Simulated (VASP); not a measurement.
# MnPt3 (Pm-3m) in VASP: further runs

MnPt3 is run at these levels: PBEsol; tasks: single point.

Program: VASP 6.6.1. These are calculated values, not measurements. Logs are shortened: lines on timing, memory, paths and dates and some standing lists are left out, and cuts for length are marked.

## Step 1: The cell of the first run

The structure is cubic, space group Pm-3m (No. 221). Conventional cell: a = 3.711 Å, b = 3.711 Å, c = 3.711 Å, α = 90.00°, β = 90.00°, γ = 90.00°. Within 3.5 Å of Mn (site symmetry m-3m) lie 12 Pt at 2.62 Å. Pt (site symmetry 4/mmm) has 4 Mn at 2.62 Å and 8 Pt at 2.62 Å within 3.5 Å.

## Step 2: Single point, PBEsol, collinear spin, ferromagnetic start (12.78 Å³/atom)

Input file INCAR:

```
PREC = Accurate
ENCUT = 520
EDIFF = 1E-6
ISMEAR = 0
SIGMA = 0.1
LREAL = False
LASPH = True
NELM = 150
ALGO = Normal
ISIF = 2
LWAVE = False
LCHARG = False
ISPIN = 2
MAGMOM = 4.07 0.17 0.17 0.17
LORBIT = 11
LMAXMIX = 4
GGA = PS
NBANDS = 34
```

Input file KPOINTS:

```
regular mesh
0
Gamma
  12 12 12
```

Input file POSCAR:

```
MnPt3
1.0
    3.7114785337      0.0000000000      0.0000000000
    0.0000000000      3.7114785337      0.0000000000
    0.0000000000      0.0000000000      3.7114785337
Mn Pt
1 3
Direct
    0.0000000000      0.0000000000      0.0000000000
    0.0000000000      0.5000000000      0.5000000000
    0.5000000000      0.0000000000      0.5000000000
    0.5000000000      0.5000000000      0.0000000000
```

Potentials or basis: VASP PAW PBE potentials, release 64 (Mn_pv, Pt).

Started as:

```console
$ cat potpaw_PBE.64/Mn_pv/POTCAR potpaw_PBE.64/Pt/POTCAR > POTCAR
$ mpirun -np 1 vasp_std > vasp.out
```

OUTCAR:

```text
PREC = Accurate
   ENCUT = 520
   EDIFF = 1E-6
   ISMEAR = 0
   LREAL = False
   LASPH = True
   NELM = 150
   ISIF = 2
   ISPIN = 2
   LORBIT = 11
   GGA = PS

 ion  position               nearest neighbor table
   1  0.000  0.000  0.000-   2 2.62   3 2.62   4 2.62   2 2.62   3 2.62   2 2.62   4 2.62   2 2.62
                             3 2.62   4 2.62   3 2.62   4 2.62
   2  0.000  0.500  0.500-   1 2.62   3 2.62   4 2.62   1 2.62   4 2.62   1 2.62   3 2.62   1 2.62
                             3 2.62   4 2.62   4 2.62   3 2.62
   3  0.500  0.000  0.500-   1 2.62   2 2.62   4 2.62   1 2.62   4 2.62   2 2.62   4 2.62   4 2.62
                             1 2.62   2 2.62   1 2.62   2 2.62
   4  0.500  0.500  0.000-   1 2.62   2 2.62   3 2.62   2 2.62   3 2.62   1 2.62   3 2.62   3 2.62
                             1 2.62   2 2.62   2 2.62   1 2.62

  LATTYP: Found a simple cubic cell.
 ALAT       =     3.7114785337

  Lattice vectors:

 A1 = (   3.7114785337,   0.0000000000,   0.0000000000)
 A2 = (   0.0000000000,   3.7114785337,   0.0000000000)
 A3 = (   0.0000000000,   0.0000000000,   3.7114785337)

Analysis of symmetry for initial positions (statically):
=====================================================================
 Subroutine PRICEL returns:
 Original cell was already a primitive cell.

 Routine SETGRP: Setting up the symmetry group for a
 simple cubic supercell.

 Subroutine GETGRP returns: Found 48 space group operations
 (whereof 48 operations were pure point group operations)
 out of a pool of 48 trial point group operations.

The static configuration has the point symmetry O_h .

Analysis of symmetry for dynamics (positions and initial velocities):
=====================================================================
 Subroutine PRICEL returns:
 Original cell was already a primitive cell.

 Routine SETGRP: Setting up the symmetry group for a
 simple cubic supercell.

 Subroutine GETGRP returns: Found 48 space group operations
 (whereof 48 operations were pure point group operations)
 out of a pool of 48 trial point group operations.

The dynamic configuration has the point symmetry O_h .

Analysis of structural, dynamic, and magnetic symmetry:
=====================================================================
 Subroutine PRICEL returns:
 Original cell was already a primitive cell.

 Routine SETGRP: Setting up the symmetry group for a
 simple cubic supercell.

 Subroutine GETGRP returns: Found 48 space group operations
[... 135 lines left out ...]
   IVDW    =     0    specifies the selected vdW correction
   LEPSILON=     F    determine dielectric tensor
   LRPA    =     F    only Hartree local field effects (RPA)
 spin polarized calculation
 Gauss-broadening in eV      SIGMA  =   0.10
  energy-cutoff  :      520.00
  volume of cell :       51.13
 maximum number of plane-waves:      1406
 NGX is ok and might be reduce to    28
   NGX = 13   NGY = 13   NGZ = 13

 number of electron      43.0000023 magnetization       4.0449515

 Free energy of the ion-electron system (eV)
  ---------------------------------------------------
  ext. energy  EPLUGINS =         0.00000000
  ---------------------------------------------------
  free energy    TOTEN  =       -31.01397427 eV

  energy without entropy =      -30.99843455  energy(sigma->0) =      -31.00620441

 E-fermi :  13.0828     XC(G=0): -14.2463

 val. band max:       13.0722903846   @ k =   0.4167   0.3333   0.2500
 cond. band min:      13.0891595822   @ k =   0.3333   0.2500   0.1667
 fundamental gap:      0.0168691976
 Fermi energy:        13.0827574238

 spin component 1

 k-point     1 :       0.0000    0.0000    0.0000
  band No.  band energies     occupation
      1     -36.5714      1.00000
      2     -36.5714      1.00000
      3     -36.5714      1.00000
      4       1.6456      1.00000
      5       4.3087      1.00000
      6       5.1552      1.00000
[... 853 lines left out ...]
     32      25.7887      0.00000
     33      27.3140      0.00000

 [... further k-points ...]

 spin component 2

 k-point     1 :       0.0000    0.0000    0.0000
  band No.  band energies     occupation
      1     -32.9119      1.00000
      2     -32.9119      1.00000
      3     -32.9119      1.00000
      4       1.7876      1.00000
      5       4.4771      1.00000
      6       5.5259      1.00000
[... 853 lines left out ...]
     32      26.1584      0.00000
     33      27.7099      0.00000

 [... further k-points ...]

 [bands above 33 left out]

------------------------ aborting loop because EDIFF is reached ----------------------------------------

  FORCE on cell =-STRESS in cart. coord.  units (eV):
  Direction    XX          YY          ZZ          XY          YZ          ZX
  --------------------------------------------------------------------------------------
  -------------------------------------------------------------------------------------
  Total       14.1744854     14.1744854     14.1744854      0.0000000      0.0000000      0.0000000
  in kB      444.1984355    444.1984355    444.1984355      0.0000000      0.0000000      0.0000000
  external PRESSURE =     444.1984355 kB  Pullay stress =       0.0000000 kB

 VOLUME and BASIS-vectors are now :
 -----------------------------------------------------------------------------
  energy-cutoff  :      520.00
  volume of cell :       51.13
      direct lattice vectors                 reciprocal lattice vectors
     3.711478534  0.000000000  0.000000000     0.269434402  0.000000000  0.000000000
     0.000000000  3.711478534  0.000000000     0.000000000  0.269434402  0.000000000
     0.000000000  0.000000000  3.711478534     0.000000000  0.000000000  0.269434402

 POSITION                                       TOTAL-FORCE (eV/Angst)
 -----------------------------------------------------------------------------------
      0.00000      0.00000      0.00000         0.000000      0.000000      0.000000
      0.00000      1.85574      1.85574         0.000000      0.000000      0.000000
      1.85574      0.00000      1.85574         0.000000      0.000000      0.000000
      1.85574      1.85574      0.00000         0.000000      0.000000      0.000000
 -----------------------------------------------------------------------------------
    total drift:                               -0.000000      0.000000      0.000000

  FREE ENERGIE OF THE ION-ELECTRON SYSTEM (eV)
  ---------------------------------------------------
  free  energy   TOTEN  =       -31.0139742748 eV

  energy  without entropy=      -30.9984345533  energy(sigma->0) =      -31.00620441

 total charge

# of ion       s       p       d       tot
------------------------------------------
    1        0.340   6.338   5.083  11.761
    2        0.754   0.838   8.172   9.765
    3        0.754   0.838   8.172   9.765
    4        0.754   0.838   8.172   9.765
--------------------------------------------------
tot          2.603   8.853  29.600  41.056

 magnetization (x)

# of ion       s       p       d       tot
------------------------------------------
    1        0.014   0.036   3.405   3.455
    2       -0.016  -0.030   0.196   0.150
    3       -0.016  -0.030   0.196   0.150
    4       -0.016  -0.030   0.196   0.150
--------------------------------------------------
tot         -0.033  -0.055   3.993   3.905
```

OSZICAR:

```text
N       E                     dE             d eps       ncg     rms          rms(c)
DAV:   1     0.381959050544E+03    0.38196E+03   -0.21746E+04 11488   0.138E+03
DAV:   2    -0.146024900577E+02   -0.39656E+03   -0.37129E+03 11662   0.375E+02
DAV:   3    -0.330921075579E+02   -0.18490E+02   -0.17766E+02 12828   0.874E+01
DAV:   4    -0.333170870845E+02   -0.22498E+00   -0.22476E+00 13232   0.947E+00
DAV:   5    -0.333208041152E+02   -0.37170E-02   -0.37168E-02 13398   0.126E+00    0.355E+01
DAV:   6    -0.342668149768E+02   -0.94601E+00   -0.19900E+01 12180   0.381E+01    0.277E+01
DAV:   7    -0.324369950302E+02    0.18298E+01   -0.29900E+01 12976   0.560E+01    0.225E+01
DAV:   8    -0.306047988230E+02    0.18322E+01   -0.26392E+00 12682   0.137E+01    0.899E+00
DAV:   9    -0.308720336883E+02   -0.26723E+00   -0.23929E-01 14170   0.322E+00    0.479E+00
DAV:  10    -0.310101539675E+02   -0.13812E+00   -0.16635E-01 13150   0.385E+00    0.236E+00
DAV:  11    -0.310119214772E+02   -0.17675E-02   -0.18651E-02 13268   0.105E+00    0.121E+00
DAV:  12    -0.310132134413E+02   -0.12920E-02   -0.17850E-03 12838   0.392E-01    0.489E-01
DAV:  13    -0.310137093885E+02   -0.49595E-03   -0.38888E-04 13780   0.188E-01    0.228E-01
DAV:  14    -0.310139511790E+02   -0.24179E-03   -0.15631E-04 14636   0.104E-01    0.600E-02
DAV:  15    -0.310139739700E+02   -0.22791E-04   -0.16046E-05 13766   0.326E-02    0.243E-02
DAV:  16    -0.310139742748E+02   -0.30479E-06   -0.14650E-06  9508   0.126E-02
   1 F= -.31013974E+02 E0= -.31006204E+02  d E =-.155397E-01  mag=     4.0473
```

stdout:

```text
POSCAR found type information on POSCAR MnPt
 POSCAR found :  2 types and       4 ions
 scaLAPACK will be used
 -----------------------------------------------------------------------------
|                                                                             |
|                                                                             |
|     You enforced a specific xc type in the INCAR file but a different       |
|     I HOPE YOU KNOW WHAT YOU ARE DOING!                                     |
|                                                                             |
 -----------------------------------------------------------------------------

 LDA part: xc-table for (Slater+PW92), standard interpolation
 POSCAR, INCAR and KPOINTS ok, starting setup
 FFT: planning ... GRIDC
 FFT: planning ... GRID_SOFT
 FFT: planning ... GRID
 WAVECAR not read
 entering main loop
```

Run time: 1.8 min. Hardware: 1 thread of Intel Xeon 6975P-C (Granite Rapids), shared host; peak memory 0.33 GiB.

Results:

```
Free energy                                           : -31.0140 eV
Pressure                                              : 44.4 GPa
Net moment                                            : 4.04 μB per cell
Site moments                                          : Mn +3.46; Pt +0.15 μB
Valence electrons inside the program's atomic spheres : Mn 11.76; Pt 9.77
```

Caveat: the cell stands under pressure; the PAW data sets were made with another functional, which shifts forces and pressure a little; spin-orbit coupling is left out, which moves the levels of the heavy elements.

## Step 3: Single point, PBEsol, collinear spin, ferromagnetic start (13.22 Å³/atom)

This run uses another cell than the first one, of 13.22 Å³/atom.

Input file INCAR:

```
PREC = Accurate
ENCUT = 520
EDIFF = 1E-7
ISMEAR = 0
SIGMA = 0.1
LREAL = False
LASPH = True
NELM = 150
ALGO = Normal
ISIF = 2
LWAVE = False
LCHARG = True
ISPIN = 2
MAGMOM = 4.07 0.17 0.17 0.17
LORBIT = 11
LMAXMIX = 4
GGA = PS
LELF = True
LVHAR = True
NBANDS = 34
```

KPOINTS is that of step 2.

Input file POSCAR:

```
MnPt3
1.0
    3.7531840305      0.0000000000      0.0000000000
    0.0000000000      3.7531840305      0.0000000000
    0.0000000000      0.0000000000      3.7531840305
Mn Pt
1 3
Direct
    0.0000000000      0.0000000000      0.0000000000
    0.0000000000      0.5000000000      0.5000000000
    0.5000000000      0.0000000000      0.5000000000
    0.5000000000      0.5000000000      0.0000000000
```

Potentials or basis: VASP PAW PBE potentials, release 64 (Mn_pv, Pt).

Started as:

```console
$ cat potpaw_PBE.64/Mn_pv/POTCAR potpaw_PBE.64/Pt/POTCAR > POTCAR
$ mpirun -np 1 vasp_std > vasp.out
```

OUTCAR:

```text
PREC = Accurate
   ENCUT = 520
   EDIFF = 1E-7
   ISMEAR = 0
   LREAL = False
   LASPH = True
   NELM = 150
   ISIF = 2
   ISPIN = 2
   LORBIT = 11
   GGA = PS

 ion  position               nearest neighbor table
   1  0.000  0.000  0.000-   2 2.65   3 2.65   4 2.65   2 2.65   3 2.65   2 2.65   4 2.65   2 2.65
                             3 2.65   4 2.65   3 2.65   4 2.65
   2  0.000  0.500  0.500-   1 2.65   3 2.65   4 2.65   1 2.65   4 2.65   1 2.65   3 2.65   1 2.65
                             3 2.65   4 2.65   4 2.65   3 2.65
   3  0.500  0.000  0.500-   1 2.65   2 2.65   4 2.65   1 2.65   4 2.65   2 2.65   4 2.65   4 2.65
                             1 2.65   2 2.65   1 2.65   2 2.65
   4  0.500  0.500  0.000-   1 2.65   2 2.65   3 2.65   2 2.65   3 2.65   1 2.65   3 2.65   3 2.65
                             1 2.65   2 2.65   2 2.65   1 2.65

  LATTYP: Found a simple cubic cell.
 ALAT       =     3.7531840305

  Lattice vectors:

 A1 = (   3.7531840305,   0.0000000000,   0.0000000000)
 A2 = (   0.0000000000,   3.7531840305,   0.0000000000)
 A3 = (   0.0000000000,   0.0000000000,   3.7531840305)

Analysis of symmetry for initial positions (statically):
=====================================================================
 Subroutine PRICEL returns:
 Original cell was already a primitive cell.

 Routine SETGRP: Setting up the symmetry group for a
 simple cubic supercell.

 Subroutine GETGRP returns: Found 48 space group operations
 (whereof 48 operations were pure point group operations)
 out of a pool of 48 trial point group operations.

The static configuration has the point symmetry O_h .

Analysis of symmetry for dynamics (positions and initial velocities):
=====================================================================
 Subroutine PRICEL returns:
 Original cell was already a primitive cell.

 Routine SETGRP: Setting up the symmetry group for a
 simple cubic supercell.

[... 170 lines left out ...]

 E-fermi :  12.3964     XC(G=0): -14.0423

 val. band max:       12.3918430198   @ k =   0.0000   0.0000   0.0000
 cond. band min:      12.3998747026   @ k =   0.4167   0.3333   0.2500
 fundamental gap:      0.0080316828
 Fermi energy:        12.3964053164

 spin component 1

 k-point     1 :       0.0000    0.0000    0.0000
  band No.  band energies     occupation
      1     -37.2287      1.00000
      2     -37.2287      1.00000
      3     -37.2287      1.00000
      4       1.3506      1.00000
      5       4.0653      1.00000
      6       4.8567      1.00000
[... 853 lines left out ...]
     32      24.8467      0.00000
     33      26.4066      0.00000

 [... further k-points ...]

 spin component 2

 k-point     1 :       0.0000    0.0000    0.0000
  band No.  band energies     occupation
      1     -33.4917      1.00000
      2     -33.4917      1.00000
      3     -33.4917      1.00000
      4       1.4909      1.00000
      5       4.2253      1.00000
      6       5.2270      1.00000
[... 853 lines left out ...]
     32      25.2193      0.00000
     33      26.8104      0.00000

 [... further k-points ...]

 [bands above 33 left out]

------------------------ aborting loop because EDIFF is reached ----------------------------------------

  FORCE on cell =-STRESS in cart. coord.  units (eV):
  Direction    XX          YY          ZZ          XY          YZ          ZX
  --------------------------------------------------------------------------------------
  -------------------------------------------------------------------------------------
  Total        9.9061504      9.9061504      9.9061504      0.0000000      0.0000000     -0.0000000
  in kB      300.2036157    300.2036157    300.2036157      0.0000000      0.0000000     -0.0000000
  external PRESSURE =     300.2036157 kB  Pullay stress =       0.0000000 kB

 VOLUME and BASIS-vectors are now :
 -----------------------------------------------------------------------------
  energy-cutoff  :      520.00
  volume of cell :       52.87
      direct lattice vectors                 reciprocal lattice vectors
     3.753184030  0.000000000  0.000000000     0.266440439  0.000000000  0.000000000
     0.000000000  3.753184030  0.000000000     0.000000000  0.266440439  0.000000000
     0.000000000  0.000000000  3.753184030     0.000000000  0.000000000  0.266440439

 POSITION                                       TOTAL-FORCE (eV/Angst)
 -----------------------------------------------------------------------------------
      0.00000      0.00000      0.00000         0.000000      0.000000      0.000000
      0.00000      1.87659      1.87659         0.000000      0.000000      0.000000
      1.87659      0.00000      1.87659         0.000000      0.000000      0.000000
      1.87659      1.87659      0.00000         0.000000      0.000000      0.000000
 -----------------------------------------------------------------------------------
    total drift:                               -0.000000      0.000000      0.000000

  FREE ENERGIE OF THE ION-ELECTRON SYSTEM (eV)
  ---------------------------------------------------
  free  energy   TOTEN  =       -31.4181176210 eV

  energy  without entropy=      -31.4026390789  energy(sigma->0) =      -31.41037835

 total charge

# of ion       s       p       d       tot
------------------------------------------
    1        0.328   6.315   5.049  11.693
    2        0.733   0.786   8.135   9.654
    3        0.733   0.786   8.135   9.654
    4        0.733   0.786   8.135   9.654
--------------------------------------------------
tot          2.527   8.675  29.453  40.655

 magnetization (x)

# of ion       s       p       d       tot
------------------------------------------
    1        0.015   0.035   3.476   3.525
    2       -0.017  -0.031   0.187   0.140
    3       -0.017  -0.031   0.187   0.140
    4       -0.017  -0.031   0.187   0.140
--------------------------------------------------
tot         -0.035  -0.058   4.038   3.945
```

Run time: 2 min. Hardware: 1 thread of Intel Xeon 6975P-C (Granite Rapids), shared host; peak memory 0.33 GiB.

Results:

* Free energy: -31.4181 eV
* Pressure: 30.0 GPa
* Net moment: 4.08 μB per cell
* Site moments: Mn +3.52; Pt +0.14 μB
* Valence electrons inside the program's atomic spheres: Mn 11.69; Pt 9.65

Levels at points of the mesh, in eV from the Fermi level:
Spin up:
```csv
k point,band 21,band 22,band 23,band 24,band 25,band 26
"(0.00, 0.00, 0.00)",0.16,0.71,0.71,0.71,1.59,1.59
"(0.50, 0.00, 0.00)",-1.92,-1.12,-0.93,-0.01,0.72,8.12
"(0.50, 0.50, 0.00)",-1.86,-1.74,-1.74,1.02,1.84,2.29
"(0.50, 0.50, 0.50)",-0.32,-0.32,-0.28,-0.28,0.16,0.16
```
Spin down:
```tsv
k point	band 15	band 16	band 17	band 18	band 19	band 20	band 21	band 22	band 23	band 24
(0.00, 0.00, 0.00)	-1.14	0.31	0.86	0.86	0.86	1.83	1.83	1.83	2.17	2.17
(0.50, 0.00, 0.00)	-3.05	-2.36	-2.36	-2.20	-0.80	0.59	0.59	0.87	1.16	1.60
(0.50, 0.50, 0.00)	-2.95	-2.95	-2.94	-1.97	-1.76	-1.73	0.96	0.96	1.19	2.46
(0.50, 0.50, 0.50)	-2.47	-0.86	-0.70	-0.70	-0.70	0.31	0.31	0.31	1.94	1.94
```

Caveat: the cell stands under pressure; the PAW data sets were made with another functional, which shifts forces and pressure a little; spin-orbit coupling is left out, which moves the levels of the heavy elements.
